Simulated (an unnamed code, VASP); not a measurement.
# C (Diamond) in two plane-wave programs, part 2 of 3

Aim: how closely do two programs agree when they are given the same cell, functional and k mesh? The cell is taken from a series of runs on this material, whose earlier steps may have relaxed, scaled, displaced or heated it; both programs get it as it stands.

VASP 6.6.1 and the unnamed code.

So far: Starting point; VASP: zone-centre phonons, PBE, pair 1.

## 3. The unnamed code: zone-centre phonons, PBE, pair 1

Level of this step: the unnamed code beside VASP: Kohn-Sham DFT, plane waves, PBE (unnamed code).

The unnamed code runs on its PAW soft_1 files.

The same cell, functional and mesh now go to the unnamed code, which takes its cutoff from its data sets.

input.yaml reads:

```yaml
crystal:
  lattice:
    - [0.0, 1.784035336, 1.8036727151]
    - [1.784035336, 0.0, 1.8036727151]
    - [1.784035336, 1.784035336, 0.0]
  atoms:
    - { symbol: C, position: [0.5, 0.5, 0.5] }
    - { symbol: C, position: [0.75, 0.75, 0.75] }
kpoints:
  mp_grid: { grid: [12, 12, 12] }
hamiltonian:
  xc: pbe
  pseudopotentials: { kind: paw, paw: { folder: soft_1 } }
scf:
  occupations: { method: fixed }
output:
  eigenvalues: true
phonons:
  method: dfpt
  dielectric: true
  rigid_motions: translations
```

The run is started by

```bash
$ dft run input.yaml --threads 4 --pin off --max-ram 10240MiB --backend cpu --events-out ev --progress --plain --runs-dir out
```

Numbers of over 12 decimals in the logs are rounded to 6 here.

The program printed:

```text
Engine: dft, x86_64-unknown-linux-gnu
Pseudopotentials: kind: paw
Pseudopotential: C, paw, valence charge 4, recommended cutoff 420 eV (normal), soft_1/C.paw
Functional definition: PBE
  parameter kappa = 0.804
  parameter beta = 0.066725
  exchange = pbe_x(kappa = kappa, mu = beta*pi^2/3)
  correlation = pbe_c(beta = beta)
Crystal: 2 atoms, lattice volume = 11.481 Å³
Basis set: ecut = 420 eV, 231 PW (Γ), exchange–correlation on 40×40×40 points (8 copies of the dense FFT grid, shifted against one another)
Bands: 8, of which v1, the nominal top of the filled ones, is band 4 counted from 1 (3 counted from 0)
Symmetry: 16 space group operations
k-points: 868 of 1728 (irreducible under 1 space group operation, time reversal used)
Non-local potential: C, projectors of the file, l = 0: 2, l = 1: 2, l = 2: 1
PAW form: soft (Blöchl's): semilocal exchange-correlation on the pseudo side does not see the compensation charge
PAW one-centre angular grid: C, 110 points (default); XC on 64 Gauss nodes
Initial density: superposition of atomic densities (chi_scale 0.1, normalization cell)
Initial wavefunctions: pseudopotential atomic-orbital guess
Functional: x = pbe(κ = 0.804, μ = 0.219515), c = pbe(β = 0.066725)
SCF iter   1: F=—  HF=-502.144891 eV  |F-HF|=—  |Δ(HF+E_count)|=         —  Δρ=1.36e-1  dr2=1.50e0  ethr=3.10e-3  ⟨swp⟩=3.9  Hψ=39914  notcnv=0  defer=1487
preconditioner: auto → none  [insulator: Δε(μ)=4.617 eV  Ē_g=19.434 eV  n_scr=0 (ndim 8)  ℏωp=31.0 eV  f_vac=0.000  ε∞_Penn≈3.5]
SCF iter   2: F=—  HF=-501.660762 eV  |F-HF|=—  |Δ(HF+E_count)|=   4.84e-1  Δρ=5.47e-2  dr2=2.13e-1  ethr=3.10e-3  ⟨swp⟩=2.8  Hψ=18915  notcnv=0  defer=1399
SCF iter   3: F=—  HF=-501.610644 eV  |F-HF|=—  |Δ(HF+E_count)|=   5.01e-2  Δρ=5.88e-3  dr2=1.28e-3  ethr=2.66e-3  ⟨swp⟩=3.0  Hψ=12329  notcnv=0  defer=1559
SCF iter   4: F=—  HF=-501.611131 eV  |F-HF|=—  |Δ(HF+E_count)|=   4.88e-4  Δρ=2.55e-4  dr2=3.05e-6  ethr=1.60e-5  ⟨swp⟩=3.0  Hψ=10732  notcnv=0  defer=1734
SCF iter   5: F=—  HF=-501.611134 eV  |F-HF|=—  |Δ(HF+E_count)|=   2.33e-6  Δρ=3.61e-5  dr2=3.61e-8  ethr=3.82e-8  ⟨swp⟩=2.0  Hψ=10396  notcnv=0  defer=429
SCF iter   6: F=—  HF=-501.611134 eV  |F-HF|=—  |Δ(HF+E_count)|=   1.66e-7  Δρ=3.76e-6  dr2=5.86e-10  ethr=4.51e-10  ⟨swp⟩=2.1  Hψ=10122  notcnv=0  defer=48
SCF iter   7: F=-501.611134 eV  HF=-501.611134 eV  |F-HF|=0.00e0  |Δ(HF+E_count)|=  8.65e-11  Δρ=6.59e-7  dr2=1.95e-11  ethr=1.25e-12  ⟨swp⟩=6.7  Hψ=35526  notcnv=0
SCF 1 converged in 7 iterations: F = -501.611134 eV  dr2 = 1.95e-11
  greatest PAW one-centre occupation: 0.644 electrons in one spin orbital (limit 2), on the C atom at site 1 (counted from 0), in its partial waves of l = 0
NSCF: frozen V_eff on 3 k-points
DFPT response loops at Γ: preconditioner auto → none (the input reference at scf.mixing.eps_inf says where Resta's filter doesn't serve); β = 0.50; Broyden in place of MSR1
── the response to a field inside a basis, on 12×12×12 k-points: an SCF that follows is theirs, and a resumed run solves both again ──
Bands: 5, of which v1, the nominal top of the filled ones, is band 4 counted from 1 (3 counted from 0)
k-points: 468 of 1728 (irreducible under 4 space group operations)
Initial density: handed on by an earlier stage of this run
Initial wavefunctions: pseudopotential atomic-orbital guess (no wavefunctions were taken with the density)
Eigensolver: Dense (468 Hₖ)
SCF iter   1: F=—  HF=-501.613190 eV  |F-HF|=—  |Δ(HF+E_count)|=         —  Δρ=4.09e-4  dr2=2.48e-6  ethr=1.00e-1
preconditioner: auto → none  [insulator: Δε(μ)=4.194 eV  Ē_g=15.872 eV  n_scr=0 (ndim 8)  ℏωp=31.0 eV  f_vac=0.000  ε∞_Penn≈4.8]
SCF iter   2: F=—  HF=-501.613193 eV  |F-HF|=—  |Δ(HF+E_count)|=   3.62e-6  Δρ=2.06e-4  dr2=5.92e-7  ethr=3.10e-8
SCF iter   3: F=-501.613195 eV  HF=-501.613195 eV  |F-HF|=3.00e-9  |Δ(HF+E_count)|=   1.39e-6  Δρ=9.31e-6  dr2=1.58e-9  ethr=7.40e-9
SCF 1 converged in 3 iterations: F = -501.613195 eV  dr2 = 1.58e-9
  greatest PAW one-centre occupation: 0.645 electrons in one spin orbital (limit 2), on the C atom at site 1 (counted from 0), in its partial waves of l = 0
DFPT response loops at Γ: mixed as the last ones told, above
SCF converged after 7 iterations
Free energy (F): -501.611134 eV
Harris-Foulkes:  -501.611134 eV  (|F-HF|=0.00e0)
Internal energy: -501.611134 eV  (E = F + TS)
E sigma→0 (E₀):  -501.611134 eV
Fermi energy:    13.185492 eV
--- Per-component energies (eV) ---
  E_band       = 33.792367
  E_kinetic    = 178.954281
  E_local      = -111.307188  (includes V_loc(G=0)·N_el)
  E_nonlocal   = 45.735647
  E_hartree    = 26.630173
  E_xc         = -95.216246
  E_vxc        = -117.579203  (∫ρ·V_xc dr)
  E_paw        = -199.836844  (= ΣΔE_a)
  E_vpaw       = -15.271533  (= ΣTr[D̂ρ^β])
  E_aug_tail   = 0.000043  (compensation charges beyond the density's cutoff)
  E_ewald      = -346.571001
  E_smearing   = -0.000000  (= −TS)
  E_closure    = 0.000000  (closes the sum)
  Σ components = -501.611134   (vs F -501.611134, Δ=0.00e0)
--- Band table (eV; the first three rows and the last of 868) ---
  k-point 0: bands = ["-8.1959", "13.0190", "13.1855", "13.1855", "18.6452", "18.6452", "18.7800", "26.1051"]
  k-point 1: bands = ["-8.0050", "11.9103", "12.7580", "12.8688", "19.0648", "19.1242", "19.4120", "26.2809"]
  k-point 2: bands = ["-7.4351", "9.4056", "12.0524", "12.1836", "19.9821", "20.0146", "20.4680", "26.7912"]
  k-point 867: bands = ["-2.4828", "-0.1200", "10.2560", "10.4511", "21.3997", "21.5897", "21.8904", "28.6834"]
--- Phonons (Γ-DFPT): 2 representative perturbations + reference, on 868 of 1728 k-points (Σ response iterations 6) ---
  k mesh reduced under 1 symmetry operation, with k and −k counted as one. Each operation leaves every solved perturbation unchanged. A smaller set is not considered because the run solves the response to a homogeneous field
  ASR residual: 3.089e-5 → 0.000e0 eV/Å²; symmetrization residual: 4.730e-7 eV/Å²
  ASR residual per site (eV/Å²): 3.09e-5 3.09e-5
  Γ frequencies (cm⁻¹): 0.00 0.00 0.00 1273.37 1281.29 1281.29
  ε∞ (high-frequency dielectric tensor):
        5.822936     0.000000     0.000000
        0.000000     5.822936    -0.000000
        0.000000    -0.000000     5.947932
  ε⁰ (static dielectric tensor: ions relaxed, cell fixed):
        5.822936     0.000000     0.000000
        0.000000     5.822936    -0.000000
        0.000000    -0.000000     5.947932
  ε⁰ − ε∞ (ionic part):
        0.000000     0.000000     0.000000
        0.000000     0.000000     0.000000
        0.000000     0.000000     0.000000
  softest optical mode at Γ: 1273.37 cm⁻¹; the repairs (sum rule, projections) moved no ω² at Γ by more than (0.87 cm⁻¹)²
  Born effective charges Z* (e; rows j = field, columns β = displacement):
    site 0:
         0.00000   -0.00000    0.00000
         0.00000    0.00000    0.00000
         0.00000    0.00000    0.00000
    site 1:
         0.00000    0.00000    0.00000
         0.00000    0.00000    0.00000
         0.00000    0.00000    0.00000
  Z* charge neutrality: 5.814e-4 e pre-enforcement
  solved inside a basis spanned on kpoints, on 12×12×12 k-points, its susceptibility summed on 16×16×16: ε∞ is read to err by 1.6e-2, Z* by 4.4e-3 e (field_mesh: kpoints solves on kpoints)
  optical modes at Γ without the LO–TO term, one row a degenerate level:
      ω (cm⁻¹)  modes    IR ((D/Å)²/amu)
       1273.37      1             0.0000
       1281.29      2             0.0000
  optical modes at Γ + LO–TO along q̂ = [1.0000, 0.0000, 0.0000]:
      ω (cm⁻¹)  modes    IR ((D/Å)²/amu)
       1273.37      1             0.0000
       1281.29      2             0.0000
  optical modes at Γ + LO–TO along q̂ = [0.0000, 1.0000, 0.0000]:
      ω (cm⁻¹)  modes    IR ((D/Å)²/amu)
       1273.37      1             0.0000
       1281.29      2             0.0000
  optical modes at Γ + LO–TO along q̂ = [0.0000, 0.0000, 1.0000]:
      ω (cm⁻¹)  modes    IR ((D/Å)²/amu)
       1273.37      1             0.0000
       1281.29      2             0.0000
```

Elapsed: 35 s, on 4 threads of Intel Xeon at 2.50GHz (Skylake/Cascade Lake), shared host; peak memory 0.77 GiB.

## 4. Differences

Known differences besides the potentials themselves: fixed occupations in the unnamed code, narrow Gaussian smearing in VASP; VASP's response is taken on the typed mesh, the unnamed code refines its own for the field response alone; the cutoff is 420 eV in the unnamed code and 600 eV in VASP. Total energies have different zeros and are not compared.

Compared:

| quantity | unnamed code | VASP | difference |
| --- | --- | --- | --- |
| ε∞ xx | 5.82 | 5.83 | -0.09 % |
| ε∞ yy | 5.82 | 5.83 | -0.09 % |
| ε∞ zz | 5.95 | 5.95 | -0.09 % |
| Born charge of C1 (mean of the diagonal) (e) | 0.00 | 0.00 | 0.00 |
| optical mode 1 (cm⁻¹) | 1273.4 | 1278.2 | -0.38 % |
| optical mode 2 to 3 (cm⁻¹) | 1281.3 | 1285.8 | -0.35 % |

Modes are paired by rising frequency, not by their patterns, so a pair may set unlike modes beside each other; they are those without the splitting of longitudinal modes.

## 5. VASP: zone-centre phonons, PBE, pair 2

Second derivatives magnify differences that forces hide, and they need a tight electronic threshold. The cell compared in this pair holds 11.57 Å³, against 11.48 Å³ for the pair before.

INCAR reads:

```
SYSTEM = C
PREC = Accurate
ENCUT = 600
EDIFF = 1E-08
NELM = 120
ISMEAR = 0
SIGMA = 0.01
LREAL = .FALSE.
ALGO = Normal
GGA = PE
NBANDS = 10
LORBIT = 11
LWAVE = .FALSE.
LCHARG = .FALSE.
ISIF = 2
IBRION = 8
LEPSILON = .TRUE.
LASPH = .TRUE.
GGA_COMPAT = .FALSE.
EFERMI = MIDGAP
KPAR = 2
```

POSCAR reads:

```
C
1.0
    0.0000000000      1.7824613328      1.8215308608
    1.7824613328      0.0000000000      1.8215308608
    1.7824613328      1.7824613328      0.0000000000
C
2
Direct
    0.5000000000      0.5000000000      0.5000000000
    0.7500000000      0.7500000000      0.7500000000
```

KPOINTS reads:

```
Automatic mesh
0
Gamma
12 12 12
0 0 0
```

The projector-augmented-wave data sets are C (PBE family, release 64).

The run is started by

```bash
$ mpirun -np 2 vasp_std
```

The program printed:

```text
[... set-up lines as in an earlier step ...]
 entering main loop
       N       E                     dE             d eps       ncg     rms          rms(c)
DAV:   1     0.248962253669E+01    0.24896E+01   -0.51854E+03  3372   0.853E+02
DAV:   2    -0.183894923229E+02   -0.20879E+02   -0.20314E+02  4408   0.138E+02
DAV:   3    -0.187747159100E+02   -0.38522E+00   -0.38434E+00  3874   0.151E+01
DAV:   4    -0.187754482833E+02   -0.73237E-03   -0.73232E-03  3536   0.764E-01
[...]
DAV:  11    -0.181768188645E+02   -0.23266E-07   -0.20307E-07  4132   0.440E-03    0.633E-04
DAV:  12    -0.181768188188E+02    0.45759E-07   -0.19559E-08  3530   0.150E-03    0.214E-04
DAV:  13    -0.181768188139E+02    0.48586E-08   -0.57962E-10  1832   0.217E-04
   1 F= -.18176819E+02 E0= -.18176819E+02  d E =0.000000E+00
 Linear response reoptimize wavefunctions to high precision
DAV:   1    -0.181768188162E+02   -0.22774E-08   -0.37249E-11  2182   0.657E-05
DAV:   2    -0.181768188162E+02    0.17053E-11   -0.10736E-12  1714   0.125E-05
 Linear response G [H, r] |phi>, progress :
  Direction:   1
[...]
RMM:  10    -0.111435686404E+00   -0.82471E-08    0.20146E-08 15099   0.114E-04    0.213E-07
 first order change of Fermi-energy   0.15606E-05
 force on displaced ion       1 direction 1 : -36.044   0.000   0.000
 Born effective charge ion    1 direction 1 :   0.000   0.000   0.000
 Linear response progress:
  Degree of freedom:   2/  2
       N       E                     dE             d eps       ncg     rms          rms(c)
RMM:   1    -0.118871105117E+00   -0.11887E+00   -0.67766E-03 13346   0.205E+00
RMM:   2    -0.110594816563E+00    0.82763E-02   -0.26107E-03  8535   0.389E-01    0.174E-01
RMM:   3    -0.110774661647E+00   -0.17985E-03   -0.16359E-04  8453   0.990E-02    0.966E-02
RMM:   4    -0.111517866157E+00   -0.74320E-03   -0.18598E-04  8334   0.104E-01    0.135E-02
[...]
RMM:   9    -0.111449430469E+00    0.17314E-06   -0.23121E-08  9677   0.117E-04    0.369E-06
RMM:  10    -0.111449442325E+00   -0.11856E-07   -0.20031E-08  8813   0.989E-05    0.561E-07
RMM:  11    -0.111449441293E+00    0.10318E-08   -0.61200E-08  8020   0.957E-05    0.870E-08
 first order change of Fermi-energy  -0.75743E+01
 force on displaced ion       1 direction 3 :  -0.000  -0.000 -35.169
 Born effective charge ion    1 direction 3 :   0.000   0.000  -0.000
 Born effective charges drift removed
 Linear response finished
```

Parts of OUTCAR (step 5):

```text
  Total       -0.0040740     -0.0040740     -1.4621085      0.0000000     -0.0000000      0.0000000
  in kB       -0.5639325     -0.5639325   -202.3873823      0.0000000     -0.0000000      0.0000000
  external PRESSURE =     -67.8384157 kB  Pullay stress =       0.0000000 kB

 POSITION                                       TOTAL-FORCE (eV/Angst)
 -----------------------------------------------------------------------------------
      1.78246      1.78246      1.82153         0.000000      0.000000      0.000000
      2.67369      2.67369      2.73230        -0.000000     -0.000000     -0.000000
 -----------------------------------------------------------------------------------
    total drift:                                0.000000     -0.000000      0.000000

 MACROSCOPIC STATIC DIELECTRIC TENSOR (including local field effects in DFT)
 ------------------------------------------------------
           5.803129     0.000000     0.000000
           0.000000     5.803129     0.000000
           0.000000    -0.000000     6.054521
 ------------------------------------------------------

[... 2 parts as in an earlier step ...]

[... 1 further part left out ...]
```

## 6. The unnamed code: zone-centre phonons, PBE, pair 2

The same cell, functional and mesh now go to the unnamed code, which takes its cutoff from its data sets.

The cell is taken from a series of runs on this material, whose earlier steps may have relaxed, scaled, displaced or heated it; both programs get it as it stands.

input.yaml, the sections that differ from step 3:

```yaml
crystal:
  lattice:
    - [0.0, 1.7824613328, 1.8215308608]
    - [1.7824613328, 0.0, 1.8215308608]
    - [1.7824613328, 1.7824613328, 0.0]
  atoms:
    - { symbol: C, position: [0.5, 0.5, 0.5] }
    - { symbol: C, position: [0.75, 0.75, 0.75] }
# kpoints, hamiltonian, scf, output, phonons: as in step 3
```

The run is started by

```bash
$ dft run input.yaml --threads 4 --pin off --max-ram 10240MiB --backend cpu --events-out ev --progress --plain --runs-dir out
```

The program printed:

```text
[...]
Crystal: 2 atoms, lattice volume = 11.575 Å³
Basis set: ecut = 420 eV, 247 PW (Γ), exchange–correlation on 40×40×40 points (8 copies of the dense FFT grid, shifted against one another)
Bands: 8, of which v1, the nominal top of the filled ones, is band 4 counted from 1 (3 counted from 0)
Symmetry: 16 space group operations
k-points: 868 of 1728 (irreducible under 1 space group operation, time reversal used)
[...]
optical modes at Γ + LO–TO along q̂ = [1.0000, 0.0000, 0.0000]:
      ω (cm⁻¹)  modes    IR ((D/Å)²/amu)
[...]
optical modes at Γ + LO–TO along q̂ = [0.0000, 1.0000, 0.0000]:
      ω (cm⁻¹)  modes    IR ((D/Å)²/amu)
       1256.97      1             0.0000
       1273.07      2             0.0000
  optical modes at Γ + LO–TO along q̂ = [0.0000, 0.0000, 1.0000]:
      ω (cm⁻¹)  modes    IR ((D/Å)²/amu)
       1256.97      1             0.0000
       1273.07      2             0.0000
[key lines of the parts left out:]
SCF converged after 7 iterations
Free energy (F): -501.600391 eV
Fermi energy:    13.095330 eV
```

Elapsed: 37 s, on 4 threads of Intel Xeon at 2.50GHz (Skylake/Cascade Lake), shared host; peak memory 0.77 GiB.

## 7. Comparison

Compared:

```csv
quantity,unnamed code,VASP,difference
ε∞ xx,5.80,5.80,-0.09 %
ε∞ yy,5.80,5.80,-0.09 %
ε∞ zz,6.05,6.05,-0.09 %
Born charge of C1 (mean of the diagonal) (e),0.00,0.00,0.00
optical mode 1 (cm⁻¹),1257.0,1261.9,-0.39 %
optical mode 2 to 3 (cm⁻¹),1273.1,1277.5,-0.35 %
```

Modes are paired by rising frequency, not by their patterns, so a pair may set unlike modes beside each other; they are those without the splitting of longitudinal modes.

[end of part 2 of 3]

[Lines on the potential files, build, host, timing and source positions are cut from VASP's logs without a mark.]

[Logs are printed without paths, hosts, clocks, repeated set-up lines and the standing remarks that a program may print on its own settings, such as how far it seeks lower states.]

[Hosts, paths, dates, database ids (printed as entryN), source tags and the programs' standing remarks are cut or masked in the printed files.]

[VASP runs that did not converge can be left out without a line of their own.]
